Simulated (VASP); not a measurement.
# Lattice of Sr3Ru2O7 across functionals and dispersion corrections, part 4 of 4

How close do the usual functionals, with and without dispersion, come to the cell of Sr3Ru2O7? The start is a cell from a database of measured crystal structures.

VASP 6.6.1, plane waves and PAW; the level of theory is named at each step.

Still holding for the runs below: This run has no spin polarisation, although Ru can carry a moment.

So far. Step 7 (Relaxation with optB86b-vdW): It ends at 13.01 Å³/atom, +0.4 % from the start, with 0.06 GPa left. The conventional cell has a = 3.874 and c = 20.817 Å. Step 8 (Relaxation with BLYP + D3(BJ)): It ends at 13.23 Å³/atom, +2.1 % from the start, with 0.05 GPa left. The conventional cell has a = 3.896 and c = 20.912 Å.

## 9. Relaxation with AM05

This step: AM05, no spin polarisation; plane waves and PAW (Sr_sv, Ru_pv, O) (VASP 6.6.1).

AM05 is built from the electron gas and the surface model, and does well on lattice constants.

Contents of INCAR:

```
SYSTEM = Sr3Ru2O7
PREC = Accurate
ENCUT = 560
EDIFF = 1E-06
NELM = 100
ISMEAR = -1
SIGMA = 0.05
LREAL = .FALSE.
ALGO = Normal
GGA = AM
NBANDS = 62
LASPH = .TRUE.
LORBIT = 11
LWAVE = .FALSE.
LCHARG = .FALSE.
KPAR = 8
IBRION = 2
NSW = 60
ISIF = 3
EDIFFG = -0.01
```

Contents of POSCAR:

```
Sr3Ru2O7
1.0
    0.0000000000     -3.8903000000      0.0000000000
   -3.8903000000      0.0000000000      0.0000000000
    1.9451500000     -1.9451500000    -10.2759950000
Sr Ru O
3 2 7
Direct
    0.5000000000      0.5000000000      0.0000000000
    0.3144000000      0.6856000000      0.3712000000
    0.6856000000      0.3144000000      0.6288000000
    0.0972000000      0.9028000000      0.8056000000
    0.9028000000      0.0972000000      0.1944000000
    0.0000000000      0.0000000000      0.0000000000
    0.1952000000      0.8048000000      0.6096000000
    0.8048000000      0.1952000000      0.3904000000
    0.5961000000      0.9039000000      0.8078000000
    0.0961000000      0.4039000000      0.8078000000
    0.4039000000      0.0961000000      0.1922000000
    0.9039000000      0.5961000000      0.1922000000
```

Contents of KPOINTS:

```
Automatic mesh
0
Gamma
5 5 5
0 0 0
```

PAW data sets: Sr_sv, Ru_pv and O (PBE family, release 64).

On the command line:

```sh
$ mpirun -np 8 vasp_std
```

The program printed:

```text
[... set-up lines as in an earlier step ...]
 entering main loop
       N       E                     dE             d eps       ncg     rms          rms(c)
DAV:   1     0.903772467983E+03    0.90377E+03   -0.58871E+04  2232   0.172E+03
DAV:   2    -0.266020256599E+02   -0.93037E+03   -0.89626E+03  2484   0.438E+02
DAV:   3    -0.973756676304E+02   -0.70774E+02   -0.70070E+02  3212   0.113E+02
DAV:   4    -0.992283713803E+02   -0.18527E+01   -0.18474E+01  3088   0.159E+01
[...]
DAV:  14    -0.839870465001E+02   -0.20808E-04   -0.51272E-05  3184   0.357E-02    0.222E-02
DAV:  15    -0.839870714661E+02   -0.24966E-04   -0.35503E-05  2606   0.242E-02    0.110E-02
DAV:  16    -0.839870718439E+02   -0.37787E-06   -0.46958E-06  2432   0.891E-03
   1 F= -.83987072E+02 E0= -.83932290E+02  d E =-.839871E+02
[... from here on, the cycles between the ionic steps are left out ...]
   2 F= -.84027971E+02 E0= -.83977069E+02  d E =-.408994E-01
   3 F= -.84028939E+02 E0= -.83978026E+02  d E =-.418674E-01
   4 F= -.84037201E+02 E0= -.83984963E+02  d E =-.826155E-02
   5 F= -.84037362E+02 E0= -.83985318E+02  d E =-.842251E-02
   6 F= -.84040848E+02 E0= -.83988881E+02  d E =-.348626E-02
   7 F= -.84043669E+02 E0= -.83991817E+02  d E =-.630686E-02
   8 F= -.84045355E+02 E0= -.83993730E+02  d E =-.168653E-02
   9 F= -.84045360E+02 E0= -.83993726E+02  d E =-.169108E-02
  10 F= -.84045474E+02 E0= -.83993771E+02  d E =-.114215E-03
  11 F= -.84045514E+02 E0= -.83993739E+02  d E =-.154745E-03
  12 F= -.84045514E+02 E0= -.83993767E+02  d E =0.785847E-06
  13 F= -.84045526E+02 E0= -.83993762E+02  d E =-.120125E-04
[...]
reached required accuracy - stopping structural energy minimisation
```

Elapsed: 7.4 min, on 8 MPI ranks of AMD EPYC 7R43, shared host; peak memory 3.1 GiB.

From OUTCAR (step 9):

```text
  Total        0.0081632      0.0081632     -0.0062212      0.0000000      0.0000000      0.0000000
  in kB        0.0850618      0.0850618     -0.0648253      0.0000000      0.0000000      0.0000000
  external PRESSURE =       0.0350994 kB  Pullay stress =       0.0000000 kB

 POSITION                                       TOTAL-FORCE (eV/Angst)
 -----------------------------------------------------------------------------------
     -1.92638     -1.92638     -0.00000         0.000000      0.000000     -0.000000
     -1.92638     -1.92638     -3.85183         0.000000     -0.000000      0.001316
      0.00000     -3.85276     -6.50657        -0.000000      0.000000     -0.001316
     -1.92638     -1.92638     -8.31101         0.000000     -0.000000      0.001335
      0.00000     -3.85276     -2.04739        -0.000000      0.000000     -0.001335
      0.00000     -0.00000     -0.00000         0.000000      0.000000     -0.000000
     -1.92638     -1.92638     -6.28681         0.000000     -0.000000     -0.001860
      0.00000     -3.85276     -4.07159        -0.000000      0.000000      0.001860
     -1.92638     -3.85276     -8.32992         0.000000      0.000000      0.000738
      0.00000     -1.92638     -8.32992        -0.000000     -0.000000      0.000738
      0.00000     -1.92638     -2.02848         0.000000     -0.000000     -0.000738
     -1.92638     -3.85276     -2.02848         0.000000      0.000000     -0.000738
 -----------------------------------------------------------------------------------
    total drift:                               -0.000000      0.000000     -0.000000

  FREE ENERGIE OF THE ION-ELECTRON SYSTEM (eV)
  ---------------------------------------------------
  free  energy   TOTEN  =       -84.0455264157 eV

  energy  without entropy=      -83.9419982397  energy(sigma->0) =      -83.99376233

[... 2 parts as in an earlier step ...]

[... 2 further parts left out ...]
[key lines of the parts left out:]
E-fermi :   5.6700
```

It ends at 12.81 Å³/atom, -1.1 % from the start, with 0.00 GPa left. The conventional cell has a = 3.853 and c = 20.717 Å.

## 10. The cells as a table

This step: relaxed cells at several levels; plane waves and PAW (VASP 6.6.1).

This step runs nothing: it gathers the runs above.

Lengths are those of the conventional cell; cost is the wall time of each run, as given at its step, times its ranks, without the set-up around it. Results by level, by row:

```csv
level,volume (Å³/atom),change from the start (%),a (Å),c (Å),cost (core minutes)
LDA,12.43,-4.1,3.819,20.46,60.5
PBEsol,12.77,-1.4,3.85,20.68,71.5
r2SCAN,13.03,0.5,3.874,20.84,245
r2SCAN + rVV10,12.92,-0.3,3.864,20.77,276
PBEsol + D3(BJ),12.53,-3.3,3.829,20.52,58.5
optB86b-vdW,13.01,0.4,3.874,20.82,177
BLYP + D3(BJ),13.23,2.1,3.896,20.91,99.8
AM05,12.81,-1.1,3.853,20.72,59.2
```

## 11. What came out

```json
{
  "volume, LDA": "12.43 Å³/atom",
  "volume, PBEsol": "12.77 Å³/atom",
  "volume, r2SCAN": "13.03 Å³/atom",
  "volume, r2SCAN + rVV10": "12.92 Å³/atom",
  "volume, PBEsol + D3(BJ)": "12.53 Å³/atom",
  "volume, optB86b-vdW": "13.01 Å³/atom",
  "volume, BLYP + D3(BJ)": "13.23 Å³/atom",
  "volume, AM05": "12.81 Å³/atom"
}
```

In words: For Sr3Ru2O7 the levels give volumes between 12.43 Å³/atom (LDA) and 13.23 Å³/atom (BLYP + D3(BJ)), a spread of 6.4 %, while the cost of the finished runs spans a factor of 4.7. Within 1 % of experiment on every length: PBEsol, r2SCAN, r2SCAN + rVV10, optB86b-vdW, BLYP + D3(BJ) and AM05. The nearest, r2SCAN + rVV10, took 4.7 times the core time of AM05 and lowers the largest miss from 0.45 to 0.15 %. Thermal and zero-point expansion, often some tenths of a per cent in length, bear on this order: with the measured lengths lowered by an assumed 0.4 % the nearest becomes PBEsol. The costs hold the number of ionic steps as well as the price of the functional. The closing table has room for seven levels; AM05 stands in the table of levels alone. Adding rVV10 to r2SCAN changes the volume by -0.9 % (a by -0.3 % and c by -0.3 %). Adding D3(BJ) to PBEsol changes the volume by -1.9 % (a by -0.6 % and c by -0.8 %). Within 0.02 Å all end in space group I4/mmm; the runs can't lower the symmetry of the start. Magnetism was not tested. Each is a single relaxation on the plane waves of the start cell, so larger changes of volume carry a basis-set error that was not tested here.

Comparison with the measured values:

| quantity | measured | LDA | PBEsol | r2SCAN | r2SCAN + rVV10 | PBEsol + D3(BJ) | optB86b-vdW | BLYP + D3(BJ) |
| --- | --- | --- | --- | --- | --- | --- | --- | --- |
| lattice constant a (Å) | 3.87 | 3.819 (-1.3 %) | 3.850 (-0.5 %) | 3.874 (+0.1 %) | 3.864 (-0.1 %) | 3.829 (-1.1 %) | 3.874 (+0.1 %) | 3.896 (+0.7 %) |
| lattice constant c (Å) | 20.77 | 20.459 (-1.5 %) | 20.679 (-0.4 %) | 20.837 (+0.3 %) | 20.765 (-0.0 %) | 20.516 (-1.2 %) | 20.817 (+0.2 %) | 20.912 (+0.7 %) |

Measured values from arxiv:cond-mat/0601134 (2006).

Verdict: For the lattice constant a, of the levels listed nearest comes optB86b-vdW (+0.1 %, good agreement) and farthest LDA (-1.3 %, fair agreement). For the lattice constant c, of the levels listed nearest comes r2SCAN + rVV10 (-0.0 %, good agreement) and farthest LDA (-1.5 %, fair agreement). The grades are ours: good and fair within 0.7 and 1.5 % for the lattice constant a and 0.8 and 2 % for the lattice constant c. Zero-point motion and thermal expansion (measured at up to 4 K) are not in the computed lattice constants.

[Lines on the potential files, build, host, timing and source positions are cut from VASP's logs without a mark.]

[Logs are printed without paths, hosts, clocks, repeated set-up lines and the standing remarks that a program may print on its own settings, such as how far it seeks lower states.]

[Hosts, paths, dates, database ids (printed as entryN), source tags and the programs' standing remarks are cut or masked in the printed files.]

[A measured line is paired with the nearest computed mode of its activity, which favours agreement.]

[In band tables of VASP the shares of atoms and orbitals are scaled to a sum of 1 inside the atoms' spheres.]
